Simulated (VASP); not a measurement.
# La2O3 (P-3m1) in VASP: single point with PBEsol

Aim: the single point of La2O3 with PBEsol.

All numbers are computed with VASP 6.6.1; they aren't measurements. Logs are shortened: lines on timing, memory, paths and dates and some standing lists are left out, and cuts for length are marked.

## (1) Starting point

Symmetry: P-3m1, No. 164, trigonal system. The conventional cell has a = 4.023 Å, b = 4.023 Å, c = 6.222 Å, α = 90.00°, β = 90.00°, γ = 120.00°. La (site symmetry 3m) has 7 O at 2.42 to 2.78 Å as nearest neighbours. Around O (site symmetry 3m) lie 4 La at 2.42 to 2.49 Å. O (site symmetry -3m) has 6 La at 2.78 Å as nearest neighbours.

The cell is a database's computed one.

## (2) Single point, PBEsol

INCAR

```
SYSTEM = La2O3
PREC = Accurate
ENCUT = 520
EDIFF = 1E-6
ISMEAR = -1
SIGMA = 0.01
LREAL = .FALSE.
LASPH = .TRUE.
NELM = 80
ALGO = Normal
ISIF = 2
LWAVE = .FALSE.
LCHARG = .FALSE.
GGA = PS
NBANDS = 28
```

KPOINTS

```
regular mesh
0
G
  8 8 5
  0 0 0
```

POSCAR

```
La2O3
1.0
    4.0233908177     -0.0000000295      0.0000000000
   -2.0116953833      3.4843586723      0.0000000000
    0.0000000000      0.0000000000      6.2222528885
La O
2 3
Direct
    0.6666666667      0.3333333333      0.7546200505
    0.3333333333      0.6666666667      0.2453799495
    0.6666666667      0.3333333333      0.3539966585
    0.3333333333      0.6666666667      0.6460033415
    0.0000000000      0.0000000000      0.0000000000
```

Potentials or basis: VASP PAW PBE potentials, release 64 (La, O).

On the command line:

```
> cat potpaw_PBE.64/La/POTCAR potpaw_PBE.64/O/POTCAR > POTCAR
> mpirun -np 1 vasp_std > vasp.out
```

OUTCAR:

```text
SYSTEM = La2O3
   PREC = Accurate
   ENCUT = 520
   EDIFF = 1E-6
   ISMEAR = -1
   LREAL = .FALSE.
   LASPH = .TRUE.
   NELM = 80
   ISIF = 2
   GGA = PS

 ion  position               nearest neighbor table
   1  0.667  0.333  0.755-   4 2.42   4 2.42   4 2.42   3 2.49   5 2.78   5 2.78   5 2.78
   2  0.333  0.667  0.245-   3 2.42   3 2.42   3 2.42   4 2.49   5 2.78   5 2.78   5 2.78
   3  0.667  0.333  0.354-   2 2.42   2 2.42   2 2.42   1 2.49
   4  0.333  0.667  0.646-   1 2.42   1 2.42   1 2.42   2 2.49
   5  0.000  0.000  0.000-   1 2.78   2 2.78   1 2.78   2 2.78   1 2.78   2 2.78

  LATTYP: Found a hexagonal cell.
 ALAT       =     4.0233908177
 C/A-ratio  =     1.5465196324

  Lattice vectors:

 A1 = (   4.0233908177,  -0.0000000295,   0.0000000000)
 A2 = (  -2.0116953833,   3.4843586723,   0.0000000000)
 A3 = (   0.0000000000,   0.0000000000,   6.2222528885)

Analysis of symmetry for initial positions (statically):
=====================================================================
 Subroutine PRICEL returns:
 Original cell was already a primitive cell.

 Routine SETGRP: Setting up the symmetry group for a
 hexagonal supercell.

 Subroutine GETGRP returns: Found 12 space group operations
 (whereof 12 operations were pure point group operations)
 out of a pool of 24 trial point group operations.

The static configuration has the point symmetry D_3d.

Analysis of symmetry for dynamics (positions and initial velocities):
=====================================================================
 Subroutine PRICEL returns:
 Original cell was already a primitive cell.

 Routine SETGRP: Setting up the symmetry group for a
 hexagonal supercell.

 Subroutine GETGRP returns: Found 12 space group operations
 (whereof 12 operations were pure point group operations)
 out of a pool of 24 trial point group operations.

The dynamic configuration has the point symmetry D_3d.

 Subroutine INISYM returns: Found 12 space group operations
 (whereof 12 operations are pure point group operations),
 and found     1 'primitive' translations

----------------------------------------------------------------------------------------

                                     Primitive cell

  volume of cell :      87.2294

  direct lattice vectors                    reciprocal lattice vectors
     4.023390818 -0.000000029  0.000000000     0.248546574  0.143498429  0.000000000
    -2.011695383  3.484358672  0.000000000     0.000000002  0.286996862  0.000000000
     0.000000000  0.000000000  6.222252888     0.000000000  0.000000000  0.160713494

  length of vectors
     4.023390818  4.023390818  6.222252888     0.286996862  0.286996862  0.160713494

  position of ions in fractional coordinates (direct lattice)
     0.666666667  0.333333333  0.754620051
     0.333333333  0.666666667  0.245379949
     0.666666667  0.333333333  0.353996659
     0.333333333  0.666666667  0.646003341
     0.000000000  0.000000000  0.000000000

  ion indices of the primitive-cell ions
   primitive index   ion index
                 1           1
                 2           2
                 3           3
                 4           4
                 5           5

----------------------------------------------------------------------------------------

 KPOINTS: regular mesh

Automatic generation of k-mesh.
 Grid dimensions read from file:
 generate k-points for:    8    8    5

 Generating k-lattice:

  Cartesian coordinates                     Fractional coordinates (reciprocal lattice)
     0.031068322  0.017937304  0.000000000     0.125000000  0.000000000  0.000000000
     0.000000000  0.035874608  0.000000000     0.000000000  0.125000000  0.000000000
     0.000000000  0.000000000  0.032142699     0.000000000  0.000000000  0.200000000

  Length of vectors
     0.035874608  0.035874608  0.032142699

  Shift w.r.t. Gamma in fractional coordinates (k-lattice)
     0.000000000  0.000000000  0.000000000

 Subroutine IBZKPT returns following result:
 ===========================================

 Found     40 irreducible k-points:

 Following reciprocal coordinates:
            Coordinates               Weight
  0.000000  0.000000  0.000000      1.000000
  0.125000 -0.000000  0.000000      6.000000
  0.250000 -0.000000  0.000000      6.000000
  0.375000 -0.000000  0.000000      6.000000
  0.500000 -0.000000  0.000000      3.000000
  0.125000  0.125000  0.000000      6.000000
[... 16 lines left out ...]
 -0.125000  0.500000  0.200000     12.000000
  0.250000  0.250000  0.200000     12.000000
 [... further k-points ...]
   k-points           NKPTS =     40   k-points in BZ     NKDIM =     40   number of bands    NBANDS=     28
   number of dos      NEDOS =    301   number of ions     NIONS =      5
   total plane-waves  NPLWV =  43200
   dimension x,y,z NGX =    30 NGY =   30 NGZ =   48
   dimension x,y,z NGXF=    60 NGYF=   60 NGZF=   96
   ions per type =               2   3
   NGX,Y,Z   is equivalent  to a cutoff of  12.40, 12.40, 12.82 a.u.
   NGXF,Y,Z  is equivalent  to a cutoff of  24.79, 24.79, 25.65 a.u.
 SYSTEM =  La2O3
   PREC   = accura    normal or accurate (medium, high low for compatibility)
   ISTART =      0    job   : 0-new  1-cont  2-samecut
   ICHARG =      2    charge: 1-file 2-atom 10-const
   ISPIN  =      1    spin polarized calculation?
   LNONCOLLINEAR =      F non collinear calculations
   LSORBIT =      F    spin-orbit coupling
   LASPH  =      T    aspherical Exc in radial PAW
   ENCUT  =  520.0 eV  38.22 Ry    6.18 a.u.   7.48  7.48 11.57*2*pi/ulx,y,z
   NELM   =     80;   NELMIN=  2; NELMDL= -5     # of ELM steps
   EDIFF  = 0.1E-05   stopping-criterion for ELM
   LREAL  =      F    real-space projection
[... 7 lines left out ...]
   TEBEG  =    0.0;   TEEND  =   0.0 temperature during run
   PSTRESS=    0.0 pullay stress
   NELECT =      40.0000    total number of electrons
   NUPDOWN=      -1.0000    fix difference up-down
   EMIN   =  10.00;   EMAX   =-10.00  energy-range for DOS
   EFERMI =   0.00;   METHOD = LEGACY
   ISMEAR =    -1;   SIGMA  =   0.01  broadening in eV -4-tet -1-fermi 0-gaus
   EFERMI_NEDOS =   21; number of points for ismear=-14 and -15
   IALGO  =     38    algorithm
   IMIX   =      4    mixing-type and parameters
     AMIX     =   0.40;   BMIX     =  1.00
     AMIX_MAG =   1.60;   BMIX_MAG =  1.00
  volume/ion in A,a.u.               =      17.45       117.73
  Fermi-wavevector in a.u.,A,eV,Ry     =   1.262430  2.385646 21.684001  1.593729
  Thomas-Fermi vector in A             =   2.395838
   LORBIT       =      0    0 simple, 1 ext, 2 COOP (PROOUT), +10 PAW based schemes
   GGA     = PS    functional components
   LHFCALC =     F    Hartree Fock is set to
   AEXX    =    0.0000 exact exchange contribution
   IVDW    =     0    specifies the selected vdW correction
   LEPSILON=     F    determine dielectric tensor
   LRPA    =     F    only Hartree local field effects (RPA)
 non-spin polarized calculation
  energy-cutoff  :      520.00
  volume of cell :       87.23
 maximum number of plane-waves:      2367
 NGX is ok and might be reduce to    30
   NGX = 15   NGY = 15   NGZ = 23

 number of electron      40.0000008 magnetization

 Free energy of the ion-electron system (eV)
  ---------------------------------------------------
  ext. energy  EPLUGINS =         0.00000000
  ---------------------------------------------------
  free energy    TOTEN  =       -43.44753292 eV

  energy without entropy =      -43.44753292  energy(sigma->0) =      -43.44753292

 E-fermi :   5.4308     XC(G=0): -10.4093

 val. band max:        5.1639549236   @ k =   0.5000  -0.0000   0.4000
 cond. band min:       8.8948851140   @ k =   0.5000  -0.0000   0.0000
 fundamental gap:      3.7309301904
 Fermi energy:         5.4308070775

 k-point     1 :       0.0000    0.0000    0.0000
  band No.  band energies     occupation
      1     -24.7787      2.00000
      2     -24.5929      2.00000
      3     -11.4052      2.00000
      4     -10.1820      2.00000
      5      -9.8512      2.00000
      6      -8.2666      2.00000
[... 20 lines left out ...]
     27      10.3129      0.00000
     28      10.4416      0.00000

 k-point     2 :       0.1250   -0.0000    0.0000
  band No.  band energies     occupation
      1     -24.7590      2.00000
      2     -24.5854      2.00000
      3     -11.4018      2.00000
      4     -10.4561      2.00000
      5     -10.0468      2.00000
      6      -8.3161      2.00000
[... 20 lines left out ...]
     27      10.3860      0.00000
     28      10.5076      0.00000

 k-point     3 :       0.2500   -0.0000    0.0000
  band No.  band energies     occupation
      1     -24.7084      2.00000
      2     -24.5696      2.00000
      3     -11.4664      2.00000
      4     -10.9813      2.00000
      5     -10.2193      2.00000
      6      -8.4242      2.00000
[... 20 lines left out ...]
     27      10.4018      0.00000
     28      10.4504      0.00000

 k-point     4 :       0.3750   -0.0000    0.0000
  band No.  band energies     occupation
      1     -24.6507      2.00000
      2     -24.5600      2.00000
      3     -11.6091      2.00000
      4     -11.4223      2.00000
      5     -10.0915      2.00000
      6      -8.5562      2.00000
[... 578 lines left out ...]
     27      10.3296      0.00000
     28      10.3501      0.00000

 k-point    23 :      -0.1250    0.5000    0.2000
  band No.  band energies     occupation
      1     -24.6161      2.00000
      2     -24.5664      2.00000
      3     -11.6991      2.00000
      4     -11.5743      2.00000
      5     -10.0243      2.00000
      6      -8.6764      2.00000
[... 20 lines left out ...]
     27      10.3407      0.00000
     28      10.3502      0.00000

 k-point    24 :       0.2500    0.2500    0.2000
  band No.  band energies     occupation
      1     -24.6163      2.00000
      2     -24.5662      2.00000
      3     -11.6738      2.00000
      4     -11.5147      2.00000
      5     -10.2349      2.00000
      6      -8.6346      2.00000
[... 20 lines left out ...]
     27      10.3223      0.00000
     28      10.3771      0.00000

 [... further k-points ...]
[... 5 lines left out ...]
  --------------------------------------------------------------------------------------
  -------------------------------------------------------------------------------------
  Total       -6.2120129     -6.2120129     -4.8264797     -0.0000000     -0.0000000     -0.0000000
  in kB     -114.0985707   -114.0985707    -88.6499171     -0.0000000     -0.0000000     -0.0000000
  external PRESSURE =    -105.6156862 kB  Pullay stress =       0.0000000 kB

 VOLUME and BASIS-vectors are now :
 -----------------------------------------------------------------------------
  energy-cutoff  :      520.00
  volume of cell :       87.23
      direct lattice vectors                 reciprocal lattice vectors
     4.023390818 -0.000000029  0.000000000     0.248546574  0.143498429  0.000000000
    -2.011695383  3.484358672  0.000000000     0.000000002  0.286996862  0.000000000
     0.000000000  0.000000000  6.222252888     0.000000000  0.000000000  0.160713494

 POSITION                                       TOTAL-FORCE (eV/Angst)
 -----------------------------------------------------------------------------------
      2.01170      1.16145      4.69544        -0.000000     -0.000000     -0.627413
      0.00000      2.32291      1.52682        -0.000000      0.000000      0.627413
      2.01170      1.16145      2.20266         0.000000     -0.000000     -0.089737
      0.00000      2.32291      4.01960        -0.000000      0.000000      0.089737
      0.00000      0.00000      0.00000         0.000000     -0.000000      0.000000
 -----------------------------------------------------------------------------------
    total drift:                               -0.000000      0.000000      0.000000

  FREE ENERGIE OF THE ION-ELECTRON SYSTEM (eV)
  ---------------------------------------------------
  free  energy   TOTEN  =       -43.4475329153 eV

  energy  without entropy=      -43.4475329153  energy(sigma->0) =      -43.44753292
```

Run time: 93 s. Hardware: 1 thread of Intel Xeon Platinum 8488C (Sapphire Rapids), shared host; peak memory 0.25 GiB.

What came out:

| Quantity | Value |
| --- | --- |
| Free energy | -43.4475 eV |
| Pressure | -10.6 GPa |
| Largest force | 0.627 eV/Å |
| Band gap on the k mesh | 3.73 eV, indirect (least direct gap 3.93 eV) |

Forces on the atoms (eV/Å):
```
La   0.000  0.000 -0.627
La   0.000  0.000  0.627
O    0.000  0.000 -0.090
O    0.000  0.000  0.090
O    0.000  0.000  0.000
```

Caveat: the PAW data sets were made with another functional, which shifts forces and pressure a little; spin-orbit coupling is left out, which moves the levels of the heavy elements; an odd mesh through Γ misses points on the zone boundary, where band edges often lie.
